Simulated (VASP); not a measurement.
# HfZrMo4 (F-43m) in VASP: a series of runs

HfZrMo4 is run at these levels: LDA, PBEsol, r2SCAN; tasks: single point.

Program: VASP 6.6.1. These are calculated values, not measurements. Logs are shortened: lines on timing, memory, paths and dates and some standing lists are left out, and cuts for length are marked.

## (1) The cell of the first run

It takes space group F-43m (No. 216, cubic). Conventional cell: a = 7.578 Å, b = 7.578 Å, c = 7.578 Å, α = 90.00°, β = 90.00°, γ = 90.00°. Zr (site symmetry -43m) has 12 Mo at 3.14 Å and 4 Hf at 3.28 Å within 4.1 Å. Within 4.1 Å of Hf (site symmetry -43m) lie 12 Mo at 3.14 Å and 4 Zr at 3.28 Å. Within 3.5 Å of Mo (site symmetry 3m) lie 6 Mo at 2.68 Å and 3 Hf at 3.14 Å and 3 Zr at 3.14 Å.

## (2) Single point, LDA

INCAR

```
PREC = Accurate
ENCUT = 500
EDIFF = 1E-6
ISMEAR = -1
SIGMA = 0.1
LREAL = F
LASPH = T
NELM = 120
ALGO = Normal
ISIF = 2
LWAVE = F
LCHARG = F
GGA = CA
NBANDS = 48
GGA_COMPAT = F
```

KPOINTS

```
regular mesh
0
Gamma
  6 6 6
```

POSCAR

```
HfZrMo4
1.0
    0.0000000000      3.7889283500      3.7889283500
    3.7889283500      0.0000000000      3.7889283500
    3.7889283500      3.7889283500      0.0000000000
Zr Hf Mo
1 1 4
Direct
    0.0000000000      0.0000000000      0.0000000000
    0.2500000000      0.2500000000      0.2500000000
    0.6249907200      0.1250278400      0.6249907200
    0.6249907200      0.6249907200      0.6249907200
    0.1250278400      0.6249907200      0.6249907200
    0.6249907200      0.6249907200      0.1250278400
```

Potentials or basis: VASP PAW LDA potentials, release 64 (Zr_sv, Hf_pv, Mo_sv).

Launch:

```bash
> cat potpaw_LDA.64/Zr_sv/POTCAR potpaw_LDA.64/Hf_pv/POTCAR potpaw_LDA.64/Mo_sv/POTCAR > POTCAR
> mpirun -np 1 vasp_std > vasp.out
```

OUTCAR:

```text
PREC = Accurate
   ENCUT = 500
   EDIFF = 1E-6
   ISMEAR = -1
   LREAL = F
   LASPH = T
   NELM = 120
   ISIF = 2
   GGA = CA

 ion  position               nearest neighbor table
   1  0.000  0.000  0.000-   3 3.14   4 3.14   6 3.14   4 3.14   5 3.14   6 3.14   3 3.14   4 3.14
                             5 3.14   3 3.14   5 3.14   6 3.14   2 3.28   2 3.28   2 3.28   2 3.28
   2  0.250  0.250  0.250-   4 3.14   5 3.14   6 3.14   3 3.14   3 3.14   5 3.14   4 3.14   5 3.14
                             6 3.14   3 3.14   4 3.14   6 3.14   1 3.28   1 3.28   1 3.28   1 3.28
   3  0.625  0.125  0.625-   4 2.68   5 2.68   6 2.68   5 2.68   6 2.68   4 2.68   2 3.14   2 3.14
                             2 3.14   1 3.14   1 3.14   1 3.14
   4  0.625  0.625  0.625-   3 2.68   5 2.68   6 2.68   5 2.68   3 2.68   6 2.68   2 3.14   2 3.14
                             2 3.14   1 3.14   1 3.14   1 3.14
   5  0.125  0.625  0.625-   3 2.68   4 2.68   6 2.68   3 2.68   6 2.68   4 2.68   2 3.14   2 3.14
                             2 3.14   1 3.14   1 3.14   1 3.14
   6  0.625  0.625  0.125-   3 2.68   4 2.68   5 2.68   3 2.68   5 2.68   4 2.68   2 3.14   2 3.14
                             2 3.14   1 3.14   1 3.14   1 3.14

  LATTYP: Found a face centered cubic cell.
 ALAT       =     7.5778567000

  Lattice vectors:

 A1 = (   0.0000000000,   3.7889283500,   3.7889283500)
 A2 = (   3.7889283500,   0.0000000000,   3.7889283500)
 A3 = (   3.7889283500,   3.7889283500,   0.0000000000)

Analysis of symmetry for initial positions (statically):
=====================================================================
 Subroutine PRICEL returns:
 Original cell was already a primitive cell.

 Routine SETGRP: Setting up the symmetry group for a
 face centered cubic supercell.

 Subroutine GETGRP returns: Found 24 space group operations
 (whereof 24 operations were pure point group operations)
 out of a pool of 48 trial point group operations.

The static configuration has the point symmetry T_d .

Analysis of symmetry for dynamics (positions and initial velocities):
=====================================================================
 Subroutine PRICEL returns:
 Original cell was already a primitive cell.

 Routine SETGRP: Setting up the symmetry group for a
 face centered cubic supercell.

 Subroutine GETGRP returns: Found 24 space group operations
 (whereof 24 operations were pure point group operations)
 out of a pool of 48 trial point group operations.

The dynamic configuration has the point symmetry T_d .

 Subroutine INISYM returns: Found 24 space group operations
 (whereof 24 operations are pure point group operations),
 and found     1 'primitive' translations

----------------------------------------------------------------------------------------

                                     Primitive cell

  volume of cell :     108.7875

  direct lattice vectors                    reciprocal lattice vectors
     0.000000000  3.788928350  3.788928350    -0.131963435  0.131963435  0.131963435
     3.788928350  0.000000000  3.788928350     0.131963435 -0.131963435  0.131963435
     3.788928350  3.788928350  0.000000000     0.131963435  0.131963435 -0.131963435

  length of vectors
     5.358353859  5.358353859  5.358353859     0.228567374  0.228567374  0.228567374

  position of ions in fractional coordinates (direct lattice)
     0.000000000  0.000000000  0.000000000
     0.250000000  0.250000000  0.250000000
     0.624990720  0.125027840  0.624990720
     0.624990720  0.624990720  0.624990720
     0.125027840  0.624990720  0.624990720
     0.624990720  0.624990720  0.125027840

  ion indices of the primitive-cell ions
   primitive index   ion index
                 1           1
                 2           2
                 3           3
                 4           4
                 5           5
                 6           6

----------------------------------------------------------------------------------------

 KPOINTS: regular mesh

Automatic generation of k-mesh.
 Grid dimensions read from file:
 generate k-points for:    6    6    6

 Generating k-lattice:

  Cartesian coordinates                     Fractional coordinates (reciprocal lattice)
    -0.021993906  0.021993906  0.021993906     0.166666667  0.000000000  0.000000000
     0.021993906 -0.021993906  0.021993906     0.000000000  0.166666667  0.000000000
     0.021993906  0.021993906 -0.021993906     0.000000000  0.000000000  0.166666667

  Length of vectors
     0.038094562  0.038094562  0.038094562

  Shift w.r.t. Gamma in fractional coordinates (k-lattice)
     0.000000000  0.000000000  0.000000000

 Subroutine IBZKPT returns following result:
 ===========================================

 Found     16 irreducible k-points:

 Following reciprocal coordinates:
            Coordinates               Weight
  0.000000  0.000000  0.000000      1.000000
  0.166667  0.000000  0.000000      8.000000
  0.333333  0.000000  0.000000      8.000000
  0.500000  0.000000  0.000000      4.000000
  0.166667  0.166667  0.000000      6.000000
  0.333333  0.166667  0.000000     24.000000
[... 8 lines left out ...]
 -0.333333  0.333333  0.166667     24.000000
 -0.333333  0.500000  0.166667     12.000000
   k-points           NKPTS =     16   k-points in BZ     NKDIM =     16   number of bands    NBANDS=     48
   number of dos      NEDOS =    301   number of ions     NIONS =      6
   total plane-waves  NPLWV =  64000
   dimension x,y,z NGX =    40 NGY =   40 NGZ =   40
   dimension x,y,z NGXF=    80 NGYF=   80 NGZF=   80
   ions per type =               1   1   4
   NGX,Y,Z   is equivalent  to a cutoff of  12.41, 12.41, 12.41 a.u.
   NGXF,Y,Z  is equivalent  to a cutoff of  24.82, 24.82, 24.82 a.u.
 SYSTEM =  unknown system
   PREC   = accura    normal or accurate (medium, high low for compatibility)
   ISTART =      0    job   : 0-new  1-cont  2-samecut
   ICHARG =      2    charge: 1-file 2-atom 10-const
   ISPIN  =      1    spin polarized calculation?
   LNONCOLLINEAR =      F non collinear calculations
   LSORBIT =      F    spin-orbit coupling
   LASPH  =      T    aspherical Exc in radial PAW
   ENCUT  =  500.0 eV  36.75 Ry    6.06 a.u.   9.77  9.77  9.77*2*pi/ulx,y,z
   NELM   =    120;   NELMIN=  2; NELMDL= -5     # of ELM steps
   EDIFF  = 0.1E-05   stopping-criterion for ELM
   LREAL  =      F    real-space projection
   EDIFFG = 0.1E-04   stopping-criterion for IOM
   NSW    =      0    number of steps for IOM
   IBRION =     -1    ionic relax: 0-MD 1-quasi-New 2-CG
   NFREE  =      0    steps in history (QN), initial steepest desc. (CG)
   ISIF   =      2    stress and relaxation
   ISYM   =      2    0-nonsym 1-usesym 2-fastsym
   POTIM  = 0.5000    time-step for ionic-motion
   TEBEG  =    0.0;   TEEND  =   0.0 temperature during run
   PSTRESS=    0.0 pullay stress
   NELECT =      78.0000    total number of electrons
   NUPDOWN=      -1.0000    fix difference up-down
   EMIN   =  10.00;   EMAX   =-10.00  energy-range for DOS
   EFERMI =   0.00;   METHOD = LEGACY
   ISMEAR =    -1;   SIGMA  =   0.10  broadening in eV -4-tet -1-fermi 0-gaus
   EFERMI_NEDOS =   21; number of points for ismear=-14 and -15
   IALGO  =     38    algorithm
   IMIX   =      4    mixing-type and parameters
     AMIX     =   0.40;   BMIX     =  1.00
     AMIX_MAG =   1.60;   BMIX_MAG =  1.00
  volume/ion in A,a.u.               =      18.13       122.36
  Fermi-wavevector in a.u.,A,eV,Ry     =   1.465255  2.768931 29.211343  2.146973
  Thomas-Fermi vector in A             =   2.581134
   LORBIT       =      0    0 simple, 1 ext, 2 COOP (PROOUT), +10 PAW based schemes
   GGA     = CA    functional components
   LHFCALC =     F    Hartree Fock is set to
   AEXX    =    0.0000 exact exchange contribution
   IVDW    =     0    specifies the selected vdW correction
   LEPSILON=     F    determine dielectric tensor
   LRPA    =     F    only Hartree local field effects (RPA)
 non-spin polarized calculation
  energy-cutoff  :      500.00
  volume of cell :      108.79
 maximum number of plane-waves:      2788
   NGX = 19   NGY = 19   NGZ = 19

 number of electron      77.9999987 magnetization

 Free energy of the ion-electron system (eV)
  ---------------------------------------------------
  ext. energy  EPLUGINS =         0.00000000
  ---------------------------------------------------
  free energy    TOTEN  =       -69.29344258 eV

  energy without entropy =      -69.17696493  energy(sigma->0) =      -69.23520375

 E-fermi :   9.5997     XC(G=0): -12.6472

 val. band max:        9.5095097571   @ k =  -0.3333   0.3333   0.0000
 cond. band min:       9.6204630311   @ k =   0.1667   0.1667   0.0000
 fundamental gap:      0.1109532741
 Fermi energy:         9.5997454742

 k-point     1 :       0.0000    0.0000    0.0000
  band No.  band energies     occupation
      1     -50.7987      2.00000
      2     -50.5120      2.00000
      3     -50.5120      2.00000
      4     -50.5120      2.00000
      5     -38.5308      2.00000
      6     -26.1704      2.00000
[... 40 lines left out ...]
     47      12.8189      0.00000
     48      12.9688      0.00000

 k-point     2 :       0.1667    0.0000    0.0000
  band No.  band energies     occupation
      1     -50.7849      2.00000
      2     -50.5266      2.00000
      3     -50.5120      2.00000
      4     -50.5120      2.00000
      5     -38.5310      2.00000
      6     -26.1000      2.00000
[... 40 lines left out ...]
     47      11.7228      0.00000
     48      12.9060      0.00000

 k-point     3 :       0.3333    0.0000    0.0000
  band No.  band energies     occupation
      1     -50.7512      2.00000
      2     -50.5618      2.00000
      3     -50.5122      2.00000
      4     -50.5122      2.00000
      5     -38.5313      2.00000
      6     -25.9446      2.00000
[... 652 lines left out ...]
     47      12.2822      0.00000
     48      12.3390      0.00000

 k-point    16 :      -0.3333    0.5000    0.1667
  band No.  band energies     occupation
      1     -50.6574      2.00000
      2     -50.6572      2.00000
      3     -50.5124      2.00000
      4     -50.5124      2.00000
      5     -38.5317      2.00000
      6     -25.5072      2.00000
[... 40 lines left out ...]
     47      12.1334      0.00000
     48      12.5234      0.00000

------------------------ aborting loop because EDIFF is reached ----------------------------------------

  FORCE on cell =-STRESS in cart. coord.  units (eV):
  Direction    XX          YY          ZZ          XY          YZ          ZX
  --------------------------------------------------------------------------------------
  -------------------------------------------------------------------------------------
  Total       -5.9452389     -5.9452389     -5.9452389      0.0000000      0.0000000     -0.0000000
  in kB      -87.5589851    -87.5589851    -87.5589851      0.0000000      0.0000000     -0.0000000
  external PRESSURE =     -87.5589851 kB  Pullay stress =       0.0000000 kB

 VOLUME and BASIS-vectors are now :
 -----------------------------------------------------------------------------
  energy-cutoff  :      500.00
  volume of cell :      108.79
      direct lattice vectors                 reciprocal lattice vectors
     0.000000000  3.788928350  3.788928350    -0.131963435  0.131963435  0.131963435
     3.788928350  0.000000000  3.788928350     0.131963435 -0.131963435  0.131963435
     3.788928350  3.788928350  0.000000000     0.131963435  0.131963435 -0.131963435

 POSITION                                       TOTAL-FORCE (eV/Angst)
 -----------------------------------------------------------------------------------
      0.00000      0.00000      0.00000         0.000000      0.000000      0.000000
      1.89446      1.89446      1.89446         0.000000      0.000000      0.000000
      2.84177      4.73609      2.84177         0.000330     -0.000330      0.000330
      4.73609      4.73609      4.73609        -0.000330     -0.000330     -0.000330
      4.73609      2.84177      2.84177        -0.000330      0.000330      0.000330
      2.84177      2.84177      4.73609         0.000330      0.000330     -0.000330
 -----------------------------------------------------------------------------------
    total drift:                               -0.000000     -0.000000     -0.000000

  FREE ENERGIE OF THE ION-ELECTRON SYSTEM (eV)
  ---------------------------------------------------
  free  energy   TOTEN  =       -69.2934425770 eV

  energy  without entropy=      -69.1769649258  energy(sigma->0) =      -69.23520375
```

Run time: 98 s. Hardware: 1 thread of Intel Xeon Platinum 8259CL at 2.50GHz (Skylake/Cascade Lake), shared host; peak memory 0.24 GiB.

What came out:

- Free energy: -69.2934 eV
- Pressure: -8.8 GPa
- Band gap on the k mesh: zero (bands 39 and 40 overlap by 1.35 eV)

Levels at points of the mesh, in eV from the Fermi level:
```tsv
k point	band 35	band 36	band 37	band 38	band 39	band 40	band 41	band 42	band 43	band 44
(0.00, 0.00, 0.00)	-0.48	0.39	0.39	0.39	0.82	0.82	0.82	1.34	1.34	1.77
(0.50, 0.00, 0.00)	-1.27	-1.27	-0.98	-0.98	-0.81	1.41	1.41	1.46	1.46	1.56
(0.50, 0.50, 0.00)	-1.23	-1.19	-1.17	-1.06	-1.06	-0.51	-0.51	1.32	1.49	1.68
```

Caveat: the cell stands under tension; spin-orbit coupling is left out, which moves the levels of the heavy elements.

## (3) Single point, PBEsol

INCAR

```
SYSTEM = HfZrMo4
PREC     = Accurate       ! precision mode
ENCUT    = 500            ! plane-wave cutoff, eV
EDIFF    = 1E-6           ! SCF threshold, eV
ISMEAR   = -1             ! smearing method
SIGMA    = 0.1            ! smearing width, eV
LREAL    = .FALSE.        ! projectors in reciprocal space
LASPH    = .TRUE.         ! aspherical terms in the spheres
NELM     = 120            ! most SCF steps
ALGO     = Normal         ! electronic algorithm
ISIF     = 2              ! what is computed and relaxed
LWAVE    = .FALSE.        ! write WAVECAR
LCHARG   = .FALSE.        ! write CHGCAR
GGA      = PS             ! functional
NBANDS   = 48             ! bands
GGA_COMPAT= .FALSE.
```

KPOINTS

```
regular mesh
0
G
  6 6 6
  0 0 0
```

POSCAR is that of step 2.

Potentials or basis: VASP PAW PBE potentials, release 64 (Zr_sv, Hf_pv, Mo_sv).

Launch:

```bash
> cat potpaw_PBE.64/Zr_sv/POTCAR potpaw_PBE.64/Hf_pv/POTCAR potpaw_PBE.64/Mo_sv/POTCAR > POTCAR
> mpirun -np 1 vasp_std > vasp.out
```

Run time: 97 s. Hardware: 1 thread of Intel Xeon Platinum 8259CL at 2.50GHz (Skylake/Cascade Lake), shared host; peak memory 0.27 GiB.

The run converged. Its results:

| Property | Result |
| --- | --- |
| Free energy | -67.6009 eV |
| Pressure | -5.1 GPa |
| Band gap on the k mesh | zero (bands 39 and 40 overlap by 1.37 eV) |

Levels at points of the mesh, in eV from the Fermi level:
```tsv
k point	band 36	band 37	band 38	band 39	band 40	band 41	band 42	band 43
(0.00, 0.00, 0.00)	0.37	0.37	0.37	0.86	0.86	0.86	1.37	1.37
(0.50, 0.00, 0.00)	-1.27	-0.99	-0.99	-0.82	1.44	1.44	1.48	1.48
(0.50, 0.50, 0.00)	-1.20	-1.18	-1.10	-1.10	-0.51	-0.51	1.34	1.52
```

Caveat: the cell stands under tension; the PAW data sets were made with another functional, which shifts forces and pressure a little; spin-orbit coupling is left out, which moves the levels of the heavy elements.

## (4) Single point, r2SCAN

POSCAR is that of step 3.

INCAR.step1

```
SYSTEM = HfZrMo4
  ALGO = Normal
  EDIFF = 1E-5
  ENCUT = 550
  GGA = PE
  GGA_COMPAT = .False.
  ISMEAR = -1
  LASPH = .True.
  LCHARG = .False.
  LREAL = .False.
  LWAVE = .True.
  NBANDS = 48
  NELM = 120
  PREC = Accurate
  SIGMA = 0.1
```

INCAR.step2

```
SYSTEM = HfZrMo4
  ALGO = Normal
  EDIFF = 1E-6
  ENCUT = 550
  GGA_COMPAT = .False.
  ISIF = 2
  ISMEAR = -1
  ISTART = 1
  LASPH = .True.
  LCHARG = .False.
  LMIXTAU = .True.
  LREAL = .False.
  LWAVE = .False.
  METAGGA = R2SCAN
  NBANDS = 48
  NELM = 120
  PREC = Accurate
  SIGMA = 0.1
```

KPOINTS

```
k-points
0
Gamma
  6 6 6
  0 0 0
```

Launch:

```bash
> cat potpaw_PBE.64/Zr_sv/POTCAR potpaw_PBE.64/Hf_pv/POTCAR potpaw_PBE.64/Mo_sv/POTCAR > POTCAR
> cp INCAR.step1 INCAR
> mpirun -np 1 vasp_std > vasp.out
> cp INCAR.step2 INCAR
> mpirun -np 1 vasp_std > vasp.out
```

Run time: 7.1 min. Hardware: 1 thread of Intel Xeon Platinum 8259CL at 2.50GHz (Skylake/Cascade Lake), shared host; peak memory 0.33 GiB.

It converged, with:

```
Free energy            : -173.2131 eV
Pressure               : -0.3 GPa
Band gap on the k mesh : zero (bands 39 and 40 overlap by 1.56 eV)
```

Levels at points of the mesh, in eV from the Fermi level:
| k point | band 36 | band 37 | band 38 | band 39 | band 40 | band 41 | band 42 | band 43 |
| --- | --- | --- | --- | --- | --- | --- | --- | --- |
| (0.00, 0.00, 0.00) | 0.34 | 0.34 | 0.34 | 1.01 | 1.01 | 1.01 | 1.55 | 1.55 |
| (0.50, 0.00, 0.00) | -1.33 | -1.06 | -1.06 | -0.82 | 1.58 | 1.58 | 1.61 | 1.61 |
| (0.50, 0.50, 0.00) | -1.27 | -1.24 | -1.22 | -1.22 | -0.55 | -0.55 | 1.51 | 1.69 |

Caveat: the PAW data sets were made with another functional, which shifts forces and pressure a little; spin-orbit coupling is left out, which moves the levels of the heavy elements.

## (5) Overview

```csv
level,potentials or basis,cutoff (eV),gap on the mesh (eV),pressure (GPa)
LDA,"VASP PAW LDA potentials, release 64 (Zr_sv, Hf_pv, Mo_sv)",500,none,-8.8
PBEsol,"VASP PAW PBE potentials, release 64 (Zr_sv, Hf_pv, Mo_sv)",500,none,-5.1
r2SCAN,"VASP PAW PBE potentials, release 64 (Zr_sv, Hf_pv, Mo_sv)",550,none,-0.3
```

Alike in all rows: task single point; no spin polarisation; cell as given; k mesh 6 × 6 × 6; smearing fermi-dirac 0.1 eV.

Caveats: spin-orbit coupling is left out, which moves the levels of the heavy elements; the cell stands under tension (at least some runs); the PAW data sets were made with another functional, which shifts forces and pressure a little (at least some runs).

Total energies depend on the potentials used, so only differences within one code and one set of settings carry meaning.
